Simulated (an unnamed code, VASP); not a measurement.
**Cross-check of CaHCl between VASP and the unnamed code**

One calculation is typed for both programs; each brings its own data sets. How far apart do they land? The cell is taken from a series of runs on this material, whose earlier steps may have relaxed, scaled, displaced or heated it; both programs get it as it stands.

Program: the unnamed code. Level of theory: plane waves, with VASP 6.6.1 beside it; HSE06. Results are calculated unless marked as measured.

### Step 1. Starting point

Symmetry: P4/nmm, No. 129, tetragonal system. Conventional cell: a = 3.851 Å, b = 3.851 Å, c = 6.411 Å, α = 90.00°, β = 90.00°, γ = 90.00°. Ca has 4 H at 2.34 Å and 5 Cl at 2.72 to 2.92 Å nearest. Nearest to H lie 4 Ca at 2.34 Å. Cl has 5 Ca at 2.72 to 2.92 Å nearest. Farther neighbours and most contacts between anions are not listed.

### Step 2. VASP: single point, HSE06

A single point takes one fixed geometry, so differences don't come from the geometry; what else differs is listed under the comparison.

Lines of VASP's logs that name or quote its potential files are left out.

The run reads the wave functions of an earlier VASP run, which isn't shown here.

File INCAR:

```
SYSTEM = CaHCl
PREC = Accurate
ENCUT = 400
EDIFF = 1E-06
NELM = 100
ISMEAR = 0
SIGMA = 0.01
LREAL = .FALSE.
ALGO = Normal
LHFCALC = .TRUE.
AEXX = 0.25
GGA = PE
HFSCREEN = 0.208
LASPH = .TRUE.
NBANDS = 24
PRECFOCK = Fast
LORBIT = 11
LWAVE = .FALSE.
LCHARG = .FALSE.
KPAR = 4
NCORE = 2
ISIF = 2
```

File POSCAR:

```
CaHCl
1.0
    3.8510000000      0.0000000000      0.0000000000
    0.0000000000      3.8510000000      0.0000000000
    0.0000000000      0.0000000000      6.4110000000
Ca H Cl
2 2 2
Direct
    0.0000000000      0.5000000000      0.2415325233
    0.5000000000      0.0000000000      0.8286593344
    0.0000000000      0.0000000000      0.0350959289
    0.5000000000      0.5000000000      0.0350959289
    0.0000000000      0.5000000000      0.6654060687
    0.5000000000      0.0000000000      0.4047857890
```

File KPOINTS:

```
Automatic mesh
0
Gamma
4 4 2
0 0 0
```

The projector-augmented-wave data sets are Ca_sv, H and Cl (PBE family, release 64).

Command:

```console
> mpirun -np 8 vasp_std
```

Numbers of over 12 decimals in the logs are rounded to 6 here.

Log:

```text
[banner, memory and clock lines left out]
running    8 mpi-ranks, on    1 nodes
 distrk:  each k-point on    2 cores,    4 groups
 distr:  one band on    2 cores,    1 groups

 POSCAR found type information on POSCAR CaH Cl
 POSCAR found :  3 types and       6 ions
 LDA part: xc-table for (Slater+PW92), standard interpolation
 found WAVECAR, reading the header
 POSCAR, INCAR and KPOINTS ok, starting setup
 FFT: planning ... GRIDC
 FFT: planning ... GRID_SOFT
 FFT: planning ... GRID
 reading WAVECAR
 the WAVECAR file was read successfully
 initial charge from wavefunction
 entering main loop
       N       E                     dE             d eps       ncg     rms          rms(c)
DAV:   1    -0.261059252311E+02   -0.26106E+02   -0.77708E-01   656   0.494E+00    0.838E-01
DAV:   2    -0.261136068828E+02   -0.76817E-02   -0.36879E-02   808   0.130E+00    0.468E-01
DAV:   3    -0.261105645213E+02    0.30424E-02   -0.35478E-03   760   0.489E-01    0.288E-01
DAV:   4    -0.261097857596E+02    0.77876E-03   -0.18659E-03   824   0.268E-01    0.182E-01
DAV:   5    -0.261096385532E+02    0.14721E-03   -0.53381E-04  1024   0.111E-01    0.112E-01
DAV:   6    -0.261095915932E+02    0.46960E-04   -0.79682E-05   952   0.434E-02    0.634E-02
DAV:   7    -0.261095739973E+02    0.17596E-04   -0.16387E-05   744   0.223E-02    0.359E-02
DAV:   8    -0.261095680114E+02    0.59859E-05   -0.47010E-06   656   0.147E-02    0.206E-02
DAV:   9    -0.261095661357E+02    0.18757E-05   -0.13658E-06   504   0.927E-03    0.121E-02
DAV:  10    -0.261095656777E+02    0.45800E-06   -0.81819E-07   520   0.635E-03
   1 F= -.26109566E+02 E0= -.26109566E+02  d E =-.222584E-20
```

Parts of OUTCAR (step 2):

```text
ion  position               nearest neighbor table
   1  0.000  0.500  0.242-   5 2.72   6 2.92   6 2.92   6 2.92   6 2.92
   2  0.500  0.000  0.829-   6 2.72   5 2.92   5 2.92   5 2.92   5 2.92
   3  0.000  0.000  0.035-
   4  0.500  0.500  0.035-
   5  0.000  0.500  0.665-   1 2.72   2 2.92   2 2.92   2 2.92   2 2.92
   6  0.500  0.000  0.405-   2 2.72   1 2.92   1 2.92   1 2.92   1 2.92

  LATTYP: Found a simple tetragonal cell.
 ALAT       =     3.8510000000
 C/A-ratio  =     1.6647623994

 Subroutine GETGRP returns: Found 16 space group operations
 (whereof  4 operations were pure point group operations)

The static configuration has the point symmetry C_2v.
 The point group associated with its full space group is D_4h.

 Found     12 irreducible k-points:

   k-points           NKPTS =     12   k-points in BZ     NKDIM =     32   number of bands    NBANDS=     24

   dimension x,y,z NGX =    28 NGY =   28 NGZ =   42
   dimension x,y,z NGXF=    56 NGYF=   56 NGZF=   84

   ENCUT  =  400.0 eV  29.40 Ry    5.42 a.u.   6.28  6.28 10.45*2*pi/ulx,y,z

   NELECT =      36.0000    total number of electrons

 k-points in reciprocal lattice and weights: Automatic mesh
   0.00000000  0.00000000  0.00000000       0.031
   0.25000000  0.00000000  0.00000000       0.125
   0.50000000  0.00000000  0.00000000       0.062
   0.25000000  0.25000000  0.00000000       0.125
   0.50000000  0.25000000  0.00000000       0.125
   0.50000000  0.50000000  0.00000000       0.031
   0.00000000  0.00000000  0.50000000       0.031
   0.25000000  0.00000000  0.50000000       0.125
   0.50000000  0.00000000  0.50000000       0.062
   0.25000000  0.25000000  0.50000000       0.125
   0.50000000  0.25000000  0.50000000       0.125
   0.50000000  0.50000000  0.50000000       0.031

  exchange ACFDT corr.  =         0.00000000  see jH, gK, PRB 81, 115126

 average (electrostatic) potential at core
       1 -40.4622       2 -40.4623       3 -26.5711       4 -26.5711       5 -88.3602
       6 -88.3602

 E-fermi :   1.8022

 k-point     1 :       0.0000    0.0000    0.0000
  band No.  band energies     occupation
    ...
     14      -1.1036      2.00000
     15      -0.1592      2.00000
     16       0.0675      2.00000
     17       0.0675      2.00000
     18       1.6864      2.00000
     19       7.3112      0.00000
     20       7.8184      0.00000
     21       8.4255      0.00000
     22       8.4255      0.00000
     23       8.7103      0.00000
    ...

 k-point     2 :       0.2500    0.0000    0.0000
  band No.  band energies     occupation
    ...
     14      -1.4478      2.00000
     15      -0.6126      2.00000
     16      -0.2809      2.00000
     17       0.7373      2.00000
     18       1.4412      2.00000
     19       7.5588      0.00000
     20       7.9155      0.00000
     21       8.0101      0.00000
     22       8.0882      0.00000
     23       9.2522      0.00000
    ...

 k-point     3 :       0.5000    0.0000    0.0000
  band No.  band energies     occupation
    ...
     14      -1.2491      2.00000
     15      -0.9437      2.00000
     16      -0.9437      2.00000
     17       1.0676      2.00000
     18       1.0676      2.00000
     19       8.1488      0.00000
     20       8.1488      0.00000
     21       8.4180      0.00000
     22       8.4180      0.00000
     23       8.7783      0.00000
    ...

  Total        1.3404407      1.3404407      3.4294699      0.0000000      0.0000000      0.0000000
  in kB       22.5883949     22.5883949     57.7916061      0.0000000      0.0000000      0.0000000
  external PRESSURE =      34.3227987 kB  Pullay stress =       0.0000000 kB

  energy-cutoff  :      400.00
  volume of cell :       95.08
      direct lattice vectors                 reciprocal lattice vectors
     3.851000000  0.000000000  0.000000000     0.259672812  0.000000000  0.000000000
     0.000000000  3.851000000  0.000000000     0.000000000  0.259672812  0.000000000
     0.000000000  0.000000000  6.411000000     0.000000000  0.000000000  0.155981906

 POSITION                                       TOTAL-FORCE (eV/Angst)
 -----------------------------------------------------------------------------------
      0.00000      1.92550      1.54847        -0.000000     -0.000000     -0.568582
      1.92550      0.00000      5.31253         0.000000     -0.000000      0.568582
      0.00000      0.00000      0.22500        -0.000000      0.000000      0.000000
      1.92550      1.92550      0.22500        -0.000000      0.000000      0.000000
      0.00000      1.92550      4.26592         0.000000      0.000000      0.833374
      1.92550      0.00000      2.59508        -0.000000     -0.000000     -0.833374
 -----------------------------------------------------------------------------------
    total drift:                                0.000008     -0.000005      0.000664

  FREE ENERGIE OF THE ION-ELECTRON SYSTEM (eV)
  ---------------------------------------------------
  free  energy   TOTEN  =       -26.1095656777 eV

  energy  without entropy=      -26.1095656777  energy(sigma->0) =      -26.10956568

 total charge
# of ion       s       p       d       tot
------------------------------------------
    1        2.023   5.859   0.205   8.088
    2        2.023   5.859   0.205   8.088
    3        0.555   0.001   0.000   0.556
    4        0.555   0.001   0.000   0.556
    5        1.589   3.618   0.000   5.208
    6        1.589   3.618   0.000   5.208
--------------------------------------------------
tot          8.336  18.957   0.410  27.703

[... 3 further parts left out ...]
```

The k-mesh is coarse for exact exchange; levels may shift by about 0.1 eV on a finer one.

### Step 3. The unnamed code: single point, HSE06

The unnamed code runs on its default PAW (the set named soft_2) files.

The same cell, functional and mesh now go to the unnamed code.

File input.yaml:

```yaml
crystal:
  lattice:
    - [3.851, 0.0, 0.0]
    - [0.0, 3.851, 0.0]
    - [0.0, 0.0, 6.411]
  atoms:
    - { symbol: Ca, position: [1.0, 0.5, 0.2415325233] }
    - { symbol: Ca, position: [0.5, 1.0, 0.8286593344] }
    - { symbol: H, position: [0.0, 0.0, 0.0350959289] }
    - { symbol: H, position: [0.5, 0.5, 0.0350959289] }
    - { symbol: Cl, position: [0.0, 0.5, 0.6654060687] }
    - { symbol: Cl, position: [0.5, 0.0, 0.404785789] }
kpoints:
  mp_grid: { grid: [4, 4, 2] }
hamiltonian:
  xc: hse06
scf:
  occupations: { method: fixed }
  n_extra_bands: 6
  lower_state_search: "off"
  convergence: { dr2_threshold: 1.0e-09 }
output:
  eigenvalues: true
basis:
  ecutwfc: 650
```

Command:

```console
> dft run input.yaml --threads 24 --pin off --max-ram 44236MiB --backend cpu --events-out ev --progress --plain --runs-dir out
```

Log:

```text
scf.n_extra_bands = 6 over 18 filled bands (N_el = 36.0): the run solves 24 bands
Engine: dft, x86_64-unknown-linux-gnu
Pseudopotentials: kind: paw
Pseudopotential: Ca, paw, valence charge 10, recommended cutoff 420 eV (normal), Ca.paw
Pseudopotential: H, paw, valence charge 1, recommended cutoff 420 eV (normal), H.paw
Pseudopotential: Cl, paw, valence charge 7, recommended cutoff 420 eV (normal), Cl.paw
Functional definition: HSE06
  parameter a = 0.25
  parameter omega = 0.11/bohr
  exchange = pbe_x - a*pbe_x_sr(omega) + a*exact_x_sr(omega)
  correlation = pbe_c
davidson cushion auto → on  (no smearing: the cushion is to keep the highest requested band from converging to the state above it; pin scf.eigensolver.cushion to override)
Crystal: 6 atoms, lattice volume = 95.076 Å³
Basis set: ecut = 650 eV, 3559 PW (Γ)
Bands: 24, of which v1, the nominal top of the filled ones, is band 18 counted from 1 (17 counted from 0)
Symmetry: 16 space group operations
Space group: P4/nmm (ITA 129), of the structure as read, at distance tolerance 4.6e-5 Å
k-points: 12 of 32
Non-local potential: Ca, projectors of the file, l = 0: 3, l = 1: 2, l = 2: 2
Non-local potential: H, projectors of the file, l = 0: 2, l = 1: 1
Non-local potential: Cl, projectors of the file, l = 0: 2, l = 1: 2, l = 2: 2
PAW form: soft (Blöchl's): semilocal exchange-correlation on the pseudo side does not see the compensation charge
PAW frozen core: Ca, regenerated for the run's functional, and the local potential with it (the file was generated under x = pbe(κ = 0.804, μ = 0.219515), c = pbe(β = 0.066725))
PAW frozen core: Cl, regenerated for the run's functional, and the local potential with it (the file was generated under x = pbe(κ = 0.804, μ = 0.219515), c = pbe(β = 0.066725))
PAW one-centre angular grid: Ca, 110 points (default); XC on 64 Gauss nodes
PAW one-centre angular grid: H, 110 points (default); XC on 64 Gauss nodes
PAW one-centre angular grid: Cl, 110 points (default); XC on 64 Gauss nodes
Initial density: superposition of atomic densities (neutral atoms: chi_scale 0, normalization atom), corrected by the library's trained network
Initial wavefunctions: pseudopotential atomic-orbital guess
Functional: x = pbe(κ = 0.804, μ = 0.219515), c = pbe(β = 0.066725), warm-up for x = pbe(κ = 0.804, μ = 0.219515) + 0.25 (exact − pbe) at short range (hse, ω = 0.207870 Å⁻¹), c = pbe(β = 0.066725); HSE06 as pw.x's `hse` composes it (authors' and Libxc's form: `xc: wpbeh`)
SCF iter   1: F=—  HF=-5833.262225 eV  |F-HF|=—  |Δ(HF+E_count)|=         —  Δρ=1.15e-3  dr2=6.99e-4  ethr=1.77e-3  ⟨swp⟩=12.5  Hψ=1685  notcnv=0  reapply=1
preconditioner: auto → none  [insulator: Δε(μ)=3.631 eV  Ē_g=16.068 eV  n_scr=20 (ndim 8)  ℏωp=21.5 eV  f_vac=0.000]
SCF iter   2: F=—  HF=-5833.263469 eV  |F-HF|=—  |Δ(HF+E_count)|=   1.24e-3  Δρ=5.44e-4  dr2=1.18e-4  ethr=1.94e-6  ⟨swp⟩=7.2  Hψ=1166  notcnv=0  defer=2
SCF iter   3: F=-5833.263709 eV  HF=-5833.263653 eV  |F-HF|=5.59e-5  |Δ(HF+E_count)|=   1.85e-4  Δρ=2.52e-4  dr2=2.74e-5  ethr=3.27e-7  ⟨swp⟩=4.7  Hψ=851  notcnv=0
SCF 1 stopped early in 3 iterations: F = -5833.263709 eV  dr2 = 2.74e-5
  greatest PAW one-centre occupation: 0.995 electrons in one spin orbital (limit 2), on the Ca atom at site 1 (counted from 0), in its partial waves of l = 0
Initial density: handed on by an earlier stage of this run
Initial wavefunctions: those handed on with the density
Functional: x = pbe(κ = 0.804, μ = 0.219515) + 0.25 (exact − pbe) at short range (hse, ω = 0.207870 Å⁻¹), c = pbe(β = 0.066725); HSE06 as pw.x's `hse` composes it (authors' and Libxc's form: `xc: wpbeh`)
Exchange kernel: α = 0.2500, screened, ω = 0.2079 Å⁻¹, Wigner–Seitz truncation, v(0) = 1019.7624 eV·Å³, q-mesh 4×4×2, nearest image of the exchange supercell L = 12.82 Å, pair-density grid 36×36×54, without the augmentation charges, whose exchange is taken in its separable form by FFT convolution over the k-point mesh (the finest that the files' search goes to), smooth part of the exact exchange by density-matrix convolution
Frozen-core exchange: fock
SCF iter   1: F=—  HF=-5836.656412 eV  |F-HF|=—  |Δ(HF+E_count)|=         —  Δρ=3.86e-3  dr2=2.07e-2  ethr=7.62e-7  ⟨swp⟩=9.2  Hψ=1799  notcnv=0
preconditioner: auto → none  [insulator: Δε(μ)=4.749 eV  Ē_g=18.433 eV  n_scr=20 (ndim 8)  ℏωp=21.5 eV  f_vac=0.000]
SCF iter   2: F=—  HF=-5836.647331 eV  |F-HF|=—  |Δ(HF+E_count)|=   9.08e-3  Δρ=1.65e-3  dr2=2.48e-3  ethr=7.62e-7  ⟨swp⟩=6.6  Hψ=1318  notcnv=0  defer=6
SCF iter   3: F=—  HF=-5836.658582 eV  |F-HF|=—  |Δ(HF+E_count)|=   1.13e-2  Δρ=8.39e-4  dr2=8.61e-4  ethr=7.62e-7  ⟨swp⟩=5.3  Hψ=1184  notcnv=0
iter 4 solved again at ethr=6.56e-8 eV; its pass at ethr=7.62e-7 eV (dr2=2.36e-5 eV) is discarded
SCF iter   4: F=—  HF=-5836.658237 eV  |F-HF|=—  |Δ(HF+E_count)|=   3.44e-4  Δρ=1.98e-4  dr2=4.16e-5  ethr=6.56e-8  ⟨swp⟩=2.5  Hψ=1605  notcnv=0
SCF iter   5: F=—  HF=-5836.658491 eV  |F-HF|=—  |Δ(HF+E_count)|=   2.54e-4  Δρ=1.08e-4  dr2=1.62e-5  ethr=6.56e-8  ⟨swp⟩=5.4  Hψ=1062  notcnv=0
SCF iter   6: F=-5836.658485 eV  HF=-5836.658485 eV  |F-HF|=2.93e-7  |Δ(HF+E_count)|=   6.40e-6  Δρ=1.79e-5  dr2=6.53e-7  ethr=4.42e-8  ⟨swp⟩=4.0  Hψ=844  notcnv=0
SCF 2 stopped early in 6 iterations: F = -5836.658485 eV  dr2 = 6.53e-7
  greatest PAW one-centre occupation: 0.996 electrons in one spin orbital (limit 2), on the Ca atom at site 1 (counted from 0), in its partial waves of l = 0
hybrid outer 1: dexx = +1.384e-2 eV, tail = 1.08e-5 eV
Exchange kernel: α = 0.2500, screened, ω = 0.2079 Å⁻¹, Wigner–Seitz truncation, v(0) = 1019.7624 eV·Å³, q-mesh 4×4×2, nearest image of the exchange supercell L = 12.82 Å, pair-density grid 36×36×54, without the augmentation charges, whose exchange is taken in its separable form by FFT convolution over the k-point mesh (the finest that the files' search goes to), smooth part of the exact exchange by density-matrix convolution
Frozen-core exchange: fock
SCF iter   1: F=—  HF=-5836.658453 eV  |F-HF|=—  |Δ(HF+E_count)|=         —  Δρ=3.26e-5  dr2=6.46e-7  ethr=1.51e-7  ⟨swp⟩=5.3  Hψ=840  notcnv=0
preconditioner: auto → none  [insulator: Δε(μ)=4.723 eV  Ē_g=12.351 eV  n_scr=20 (ndim 8)  ℏωp=17.0 eV  f_vac=0.000]
iter 2 solved again at ethr=1.08e-10 eV; its pass at ethr=1.63e-9 eV (dr2=3.89e-8 eV) is discarded
SCF iter   2: F=—  HF=-5836.658452 eV  |F-HF|=—  |Δ(HF+E_count)|=   2.18e-7  Δρ=1.45e-5  dr2=6.07e-8  ethr=1.08e-10  ⟨swp⟩=2.8  Hψ=1543  notcnv=0  defer=1
SCF iter   3: F=—  HF=-5836.658453 eV  |F-HF|=—  |Δ(HF+E_count)|=   2.36e-7  Δρ=5.55e-6  dr2=2.55e-8  ethr=1.08e-10  ⟨swp⟩=6.4  Hψ=973  notcnv=0  defer=14
SCF iter   4: F=-5836.658453 eV  HF=-5836.658453 eV  |F-HF|=2.43e-10  |Δ(HF+E_count)|=   1.00e-8  Δρ=4.80e-7  dr2=7.73e-10  ethr=6.89e-11  ⟨swp⟩=4.3  Hψ=838  notcnv=0
SCF 3 converged in 4 iterations: F = -5836.658453 eV  dr2 = 7.73e-10
hybrid outer 2: dexx = +3.384e-7 eV, tail = 4.52e-9 eV, Δε = 7.98e-4 eV (about 1.69e-5 eV left of the loop's levels)
the search or the solves at the SCF's close seem to have found levels that the self-consistency loop had missed (the run counts 2). By its estimate they hold under 1e-12 electrons; where the run keeps them, the occupations were computed again with them
hybrid SCF converged: 2 outer / 10 inner (+3 warm-up), last move |dexx| = 3.38e-7 eV, tail = 4.52e-9 eV
Stability not checked: this state was not tested for a lower state beside it, because the functional holds exact exchange (a hybrid, or Hartree-Fock), whose exchange loop this test does not read (fock_operator; see scf.lower_state_search)
Free energy (F): -5836.658453 eV
Frozen-core exchange: fock
Harris-Foulkes:  -5836.658453 eV  (|F-HF|=2.42e-10)
Internal energy: -5836.658453 eV  (E = F + TS)
E sigma→0 (E₀):  -5836.658453 eV
Fermi energy:    5.053022 eV
--- Per-component energies (eV) ---
  E_band       = -348.972663
  E_kinetic    = 910.683498
  E_local      = -1772.664808  (includes V_loc(G=0)·N_el)
  E_nonlocal   = 185.549707
  E_hartree    = 564.510459
  E_xc         = -409.262515
  E_vxc        = -489.097669  (∫ρ·V_xc dr)
  E_exx        = -92.007319  (= α·E_x^exact, valence–valence)
  E_paw        = -3049.249019  (= ΣΔE_a)
  E_vpaw       = -128.449620  (= ΣTr[D̂ρ^β])
  E_aug_tail   = 0.000005  (compensation charges beyond the density's cutoff)
  E_ewald      = -2173.691708
  E_core_change = -0.526751  (= ΣΔE_core)
  E_smearing   = -0.000000  (= −TS)
  E_closure    = 0.000000  (closes the sum)
  Σ components = -5836.658453   (vs F -5836.658453, Δ=1.82e-12)
--- Band table (eV; the first three rows and the last of 12) ---
  k-point 0: bands = [... 14 lower, 3.1565, 3.3832, 3.3832, 5.0001, 10.6184, 11.1241, 11.7273, 11.7273, ... 2 higher]
  k-point 1: bands = [... 14 lower, 3.3858, 3.3858, 4.2477, 5.0530, 9.7754, 10.9481, 11.8784, 11.8784, ... 2 higher]
  k-point 2: bands = [... 14 lower, 2.7015, 3.0356, 4.0512, 4.7534, 10.8639, 11.2204, 11.3160, 11.3897, ... 2 higher]
  k-point 11: bands = [... 14 lower, 2.4929, 2.4929, 4.2416, 4.2416, 11.7341, 11.7341, 13.5174, 13.5174, ... 2 higher]
```

It took 4 s on 24 threads of Intel Xeon 6975P-C (Granite Rapids), shared host; peak memory 2.6 GiB.

Reading the cycles: dr2 is the Hartree energy of the density residual (eV), the measure of convergence; HF is the Harris–Foulkes estimate of the energy, which meets the free energy F at convergence.

### Step 4. Differences

Known differences besides the potentials themselves: exact exchange at q = 0 is treated differently, which shows on coarse meshes; VASP keeps PBE cores, the unnamed code makes them for the functional; fixed occupations in the unnamed code, narrow Gaussian smearing in VASP; the cutoff is 650 eV in the unnamed code and 400 eV in VASP; VASP takes a coarser grid for exact exchange (PRECFOCK = Fast). Total energies have different zeros and are not compared.

Compared:

```tsv
quantity	unnamed code	VASP	difference
gap on the k mesh (eV)	4.722	4.725	-0.003
```

A gap on the mesh is an upper bound, since the band edges may lie between its points.

### Step 5. Outcome

```yaml
difference_in_gap_on_the_k_mesh_single_point_hse06: -0.0027 eV
```

What this shows: The difference in gap on the k mesh is -0.0027 eV (single point, HSE06), within the 0.08 eV picked in this series as the mark of a large difference. How closely two codes agree says nothing of how well the functional describes the real material.

[Lines on the potential files, build, host, timing and source positions are cut from VASP's logs without a mark.]

[Logs are printed without paths, hosts, clocks, repeated set-up lines and the standing remarks that a program may print on its own settings, such as how far it seeks lower states.]

[Hosts, paths, dates, database ids (printed as entryN), source tags and the programs' standing remarks are cut or masked in the printed files.]

[VASP runs that did not converge can be left out without a line of their own.]
